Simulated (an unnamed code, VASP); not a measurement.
# Na2S in two plane-wave programs, part 2 of 2

One calculation is typed for both programs; each brings its own data sets and cutoff. How far apart do they land?  The structure shown is frame 120 of VASP's trajectory.

VASP 6.6.1 and the unnamed code.

So far: Starting point; VASP: dynamics, PBE.

**3. The unnamed code: single point, PBE**

Level of this step: the unnamed code beside VASP: Kohn-Sham DFT, plane waves, PBE (unnamed code).

The unnamed code runs on its default PAW (the set named soft_2) files.

The same cell, functional, mesh and smearing now go to the unnamed code, which takes its cutoff from its data sets.

Input file input.yaml:

```yaml
crystal:
  lattice:
    - [0.0, 6.717128, 6.717128]
    - [6.717128, 0.0, 6.717128]
    - [10.07569, 10.07569, 0.0]
  atoms:
    - { symbol: S, position: [0.899773162, 0.9839947221, 0.0677760531] }
    - { symbol: S, position: [0.8861949631, 0.9794967433, 0.4080122552] }
    - { symbol: S, position: [0.9096536496, 0.9783496756, 0.7184411192] }
    - { symbol: S, position: [0.9085295084, 0.4544285891, 0.0639152257] }
    - { symbol: S, position: [0.3620726001, 0.9828073843, 0.3932482043] }
    - { symbol: S, position: [0.8786999444, 0.4825723136, 0.7431550594] }
    - { symbol: S, position: [0.3693125991, 0.979011119, 0.0773699866] }
    - { symbol: S, position: [0.87589309, 0.47347408, 0.3922776505] }
    - { symbol: S, position: [0.4005980681, 0.983524283, 0.7256546698] }
    - { symbol: S, position: [0.3672647745, 0.4660299015, 0.0677862757] }
    - { symbol: S, position: [0.3743323784, 0.4700345892, 0.4113507363] }
    - { symbol: S, position: [0.3838938308, 0.4979721988, 0.7219502585] }
    - { symbol: Na, position: [0.5688221216, 0.0482937053, 0.1278619132] }
    - { symbol: Na, position: [0.238711619, 0.3495247522, 0.6800397293] }
    - { symbol: Na, position: [0.7628747733, 0.3363174708, 0.990326469] }
    - { symbol: Na, position: [0.0044380128, 0.0670210096, 0.1736313146] }
    - { symbol: Na, position: [0.4772293307, 0.6059460978, 0.4919864049] }
    - { symbol: Na, position: [0.0035663233, 0.1121046748, 0.4797562797] }
    - { symbol: Na, position: [0.7382130428, 0.3467878683, 0.3145832692] }
    - { symbol: Na, position: [0.2784478724, 0.3717286614, 0.3110155235] }
    - { symbol: Na, position: [0.5395466634, 0.6418563112, 0.1345235909] }
    - { symbol: Na, position: [0.4588926249, 0.1116230776, 0.5158013496] }
    - { symbol: Na, position: [0.9976116281, 0.6295376536, 0.8242676184] }
    - { symbol: Na, position: [0.0080471148, 0.638450168, 0.1044117574] }
    - { symbol: Na, position: [0.2758783218, 0.8561724594, 0.6449563256] }
    - { symbol: Na, position: [0.1776499569, 0.2325683685, 0.2122433799] }
    - { symbol: Na, position: [0.7417544373, 0.353846242, 0.6380456822] }
    - { symbol: Na, position: [0.2339408301, 0.8303406605, 0.3426048737] }
    - { symbol: Na, position: [0.2638280825, 0.3467072535, 0.9595355752] }
    - { symbol: Na, position: [0.7618456876, 0.8661060203, 0.6397432831] }
    - { symbol: Na, position: [0.4910068708, 0.586919886, 0.829597179] }
    - { symbol: Na, position: [0.7291805367, 0.8576003018, 0.3145448103] }
    - { symbol: Na, position: [0.5788076392, 0.0201151444, 0.8468963416] }
    - { symbol: Na, position: [0.986543356, 0.0999637047, 0.8251962893] }
    - { symbol: Na, position: [0.9594724859, 0.5902597807, 0.5152034749] }
    - { symbol: Na, position: [0.2589805494, 0.8692130774, 0.9800464782] }
hamiltonian:
  xc: pbe
  pseudopotentials: { kind: paw }
kpoints:
  mp_grid: { grid: [1, 1, 1] }
scf:
  occupations: { method: fermi_dirac, width: 0.0259 }
  n_extra_bands: 13
output:
  forces: true
  stress: true
  eigenvalues: true
```

Command:

```
> dft run input.yaml --threads 8 --pin off --max-ram 18432MiB --backend cpu --events-out ev --progress --plain --runs-dir out
```

Numbers of over 12 decimals in the logs are rounded to 6 here.

Log:

```text
scf.n_extra_bands = 13 over 144 filled bands (N_el = 288.0): the run solves 157 bands
Engine: dft, aarch64-unknown-linux-gnu
Pseudopotentials: kind: paw
Pseudopotential: S, paw, valence charge 6, recommended cutoff 420 eV (normal), S.paw
Pseudopotential: Na, paw, valence charge 9, recommended cutoff 420 eV (normal), Na.paw
Functional definition: PBE
  parameter kappa = 0.804
  parameter beta = 0.066725
  exchange = pbe_x(kappa = kappa, mu = beta*pi^2/3)
  correlation = pbe_c(beta = beta)
Crystal: 36 atoms, lattice volume = 909.226 Å³
Basis set: ecut = 420 eV, 17703 PW (Γ), exchange–correlation on 128×128×192 points (8 copies of the dense FFT grid, shifted against one another)
Bands: 157, of which v1, the nominal top of the filled ones, is band 144 counted from 1 (143 counted from 0)
Symmetry: 1 space group operations
Space group: P1 (ITA 1), of the structure as read, at distance tolerance 9.7e-5 Å
k-points: 1
Non-local potential: S, projectors of the file, l = 0: 2, l = 1: 2, l = 2: 2
Non-local potential: Na, projectors of the file, l = 0: 3, l = 1: 2, l = 2: 1
PAW form: soft (Blöchl's): semilocal exchange-correlation on the pseudo side does not see the compensation charge
PAW one-centre angular grid: S, 110 points (default); XC on 64 Gauss nodes
PAW one-centre angular grid: Na, 110 points (default); XC on 64 Gauss nodes
Initial density: superposition of atomic densities (neutral atoms: chi_scale 0, normalization atom), corrected by the library's trained network
Initial wavefunctions: pseudopotential atomic-orbital guess
Functional: x = pbe(κ = 0.804, μ = 0.219515), c = pbe(β = 0.066725)
SCF iter   1: F=—  HF=-46533.631673 eV  |F-HF|=—  |Δ(HF+E_count)|=         —  Δρ=2.31e-3  dr2=1.23e-1  ethr=1.77e-3  ⟨swp⟩=6.0  Hψ=577  notcnv=0  defer=2
preconditioner: auto → Resta (q_TF=auto, 2.253 Å⁻¹)  ε∞=3.9  [insulator: Δε(μ)=2.004 eV  Ē_g=7.074 eV  σ=0.026 eV  W_gap=1.00  n_scr=178 (ndim 8)  ℏωp=12.1 eV  f_vac=0.136  D(μ)=0.00/eV (n_scr^D=0)  ε∞_Penn≈3.9]
SCF iter   2: F=—  HF=-46533.587743 eV  |F-HF|=—  |Δ(HF+E_count)|=   4.39e-2  Δρ=1.07e-3  dr2=2.55e-2  ethr=4.27e-5  ⟨swp⟩=2.0  Hψ=245  notcnv=0  defer=8
SCF iter   3: F=—  HF=-46533.586783 eV  |F-HF|=—  |Δ(HF+E_count)|=   9.60e-4  Δρ=4.22e-4  dr2=2.93e-3  ethr=8.87e-6  ⟨swp⟩=2.0  Hψ=196  notcnv=0  defer=8
SCF iter   4: F=—  HF=-46533.588425 eV  |F-HF|=—  |Δ(HF+E_count)|=   1.64e-3  Δρ=2.12e-4  dr2=3.87e-4  ethr=1.02e-6  ⟨swp⟩=2.0  Hψ=298  notcnv=0  defer=8
SCF iter   5: F=—  HF=-46533.588558 eV  |F-HF|=—  |Δ(HF+E_count)|=   1.32e-4  Δρ=5.26e-5  dr2=4.03e-5  ethr=1.34e-7  ⟨swp⟩=2.0  Hψ=293  notcnv=0  defer=8
SCF iter   6: F=—  HF=-46533.588748 eV  |F-HF|=—  |Δ(HF+E_count)|=   1.91e-4  Δρ=1.46e-5  dr2=2.59e-6  ethr=1.40e-8  ⟨swp⟩=2.0  Hψ=268  notcnv=0  defer=8
SCF iter   7: F=—  HF=-46533.588754 eV  |F-HF|=—  |Δ(HF+E_count)|=   5.40e-6  Δρ=4.29e-6  dr2=2.78e-7  ethr=9.01e-10  ⟨swp⟩=2.0  Hψ=293  notcnv=0  defer=8
SCF iter   8: F=-46533.588754 eV  HF=-46533.588754 eV  |F-HF|=2.10e-8  |Δ(HF+E_count)|=   3.82e-7  Δρ=1.83e-6  dr2=3.68e-8  ethr=3.47e-11  ⟨swp⟩=11.0  Hψ=794  notcnv=0
SCF 1 converged in 8 iterations: F = -46533.588754 eV  dr2 = 3.68e-8
  greatest PAW one-centre occupation: 0.999 electrons in one spin orbital (limit 2), on the Na atom at site 21 (counted from 0), in its partial waves of l = 0
SCF converged after 8 iterations
Free energy (F): -46533.588754 eV
Harris-Foulkes:  -46533.588754 eV  (|F-HF|=2.10e-8)
Internal energy: -46533.588754 eV  (E = F + TS)
E sigma→0 (E₀):  -46533.588754 eV
Fermi energy:    2.806200 eV
--- Per-component energies (eV) ---
  E_band       = -5474.058748
  E_kinetic    = 4190.501329
  E_local      = -34955.151584  (includes V_loc(G=0)·N_el)
  E_nonlocal   = 3101.495375
  E_hartree    = 12735.200285
  E_xc         = -2114.099787
  E_vxc        = -2268.293003  (∫ρ·V_xc dr)
  E_paw        = -13518.309676  (= ΣΔE_a)
  E_vpaw       = -1013.017817  (= ΣTr[D̂ρ^β])
  E_aug_tail   = -0.000726  (compensation charges beyond the density's cutoff)
  E_ewald      = -15973.223972
  E_smearing   = -0.000000  (= −TS)
  E_closure    = 0.000000  (closes the sum)
  Σ components = -46533.588754   (vs F -46533.588754, Δ=0.00e0)
--- Forces (eV/Å), atoms counted from 1 ---
  atom   1  S     -0.07596735     0.07294171    -0.06186704
  atom   2  S     -0.20278495    -0.38858443    -0.17350282
  atom   3  S      0.14506311    -0.18645972     0.14940877
  atom   4  S      0.14841549     0.15860327    -0.41664118
  atom   5  S     -0.06739471     0.02712825     0.46000433
  atom   6  S      0.08860738    -0.02417071    -0.37061710
  atom   7  S      0.27255445    -0.08316796     0.02206052
  atom   8  S      0.10618187    -0.01184358     0.19588156
  atom   9  S      0.60526574     0.69440860    -0.79786827
  atom  10  S     -0.07525342     0.13956671     0.02427669
  atom  11  S      0.02507827    -0.09547281     0.07501769
  atom  12  S      0.17020836     0.22698401    -0.18937873
  atom  13  Na     0.10218322    -0.31047879    -0.13610428
  atom  14  Na    -0.12092280     0.01836429     0.10150778
  atom  15  Na     0.17287431    -0.04423492     0.24654366
  atom  16  Na    -0.11753079    -0.30491649     0.15674862
  atom  17  Na    -0.30263030    -0.01307151     0.16010243
  atom  18  Na     0.20747780     0.17062977    -0.11251229
  atom  19  Na     0.18784214     0.15969195     0.03900243
  atom  20  Na     0.04753328    -0.17436359    -0.08136463
  atom  21  Na    -0.18037923     0.21597338    -0.13534981
  atom  22  Na    -0.56152753    -0.56484768     0.77876198
  atom  23  Na    -0.07314199    -0.07306868    -0.07283255
  atom  24  Na     0.23206420     0.03318309    -0.10402916
[...]
atom  29  Na    -0.13740128     0.00917319    -0.02858111
  atom  30  Na     0.13392188     0.25967414    -0.10513705
  atom  31  Na    -0.06646577     0.04081335     0.42590797
  atom  32  Na    -0.05996828     0.37558191     0.04651508
  atom  33  Na     0.09249585    -0.19098468    -0.00858636
  atom  34  Na    -0.10185677    -0.05189547     0.00658868
  atom  35  Na    -0.39768535    -0.12111891     0.43204436
  atom  36  Na    -0.05490862    -0.04357132    -0.04170196
  max |Σ_I F_I| component: 1.64e-5 eV/Å
--- Stress (GPa, compression-positive) ---
       -0.581993      -0.127628       0.348561
       -0.127628      -0.460599       0.272673
        0.348561       0.272673      -0.426862
  P = ⅓ Tr σ = -0.4898 GPa (-4.898 kbar)
--- Band table (eV) ---
  k-point 0: bands = [... 140 lower, 1.7057, 1.7572, 1.7915, 1.8146, 3.7866, 5.3262, 5.4635, 5.5836, ... 9 higher]
```

The job ended after 3.6 s (8 threads of Arm Neoverse N1, shared host; peak memory 0.82 GiB).

The run ends at a pressure of -0.49 GPa, with forces up to 1.2 eV/Å.

**4. Side by side**

Known differences besides the PAW data sets themselves: the data sets hold 288 valence electrons in the unnamed code (default PAW (the set named soft_2) files) and 96 in VASP; the cutoff is 420 eV in the unnamed code and 220 eV in VASP (PREC = Normal, projectors in real space); VASP leaves aspherical gradient terms in its spheres out (LASPH is not set), the unnamed code keeps them. Total energies have different zeros and are not compared.

Forces on 10 of the 36 atoms, picked by the larger force of the two programs (eV/Å; atoms numbered as in POSCAR):

```csv
atom,"unnamed code x, y, z","VASP x, y, z"
S2,"-0.203, -0.389, -0.174","-0.211, -0.380, -0.152"
S4,"0.148, 0.159, -0.417","0.147, 0.175, -0.412"
S5,"-0.067, 0.027, 0.460","-0.064, 0.021, 0.450"
S6,"0.089, -0.024, -0.371","0.079, -0.025, -0.364"
S9,"0.605, 0.694, -0.798","0.588, 0.682, -0.788"
Na16,"-0.118, -0.305, 0.157","-0.123, -0.312, 0.155"
Na22,"-0.562, -0.565, 0.779","-0.542, -0.558, 0.785"
Na31,"-0.066, 0.041, 0.426","-0.070, 0.039, 0.420"
Na32,"-0.060, 0.376, 0.047","-0.066, 0.366, 0.048"
Na35,"-0.398, -0.121, 0.432","-0.394, -0.111, 0.432"
```

The forces differ by 7.6 meV/Å r.m.s., which is 3.3 % of the r.m.s. force of 0.23 eV/Å (both taken over all components).

**5. Summary of results**

* r.m.s. force difference (single point, PBE): 3.3 % of the r.m.s. force

**Reading.** The r.m.s. force difference is 3.3 % of the r.m.s. force (single point, PBE), beyond the 3 % picked in this series as the mark of a large difference. Differences of this kind measure data sets and numerical settings, not the functional's error against experiment.

[Lines on the potential files, build, host, timing and source positions are cut from VASP's logs without a mark.]

[Logs are printed without paths, hosts, clocks, repeated set-up lines and the standing remarks that a program may print on its own settings, such as how far it seeks lower states.]

[Hosts, paths, dates, database ids (printed as entryN), source tags and the programs' standing remarks are cut or masked in the printed files.]
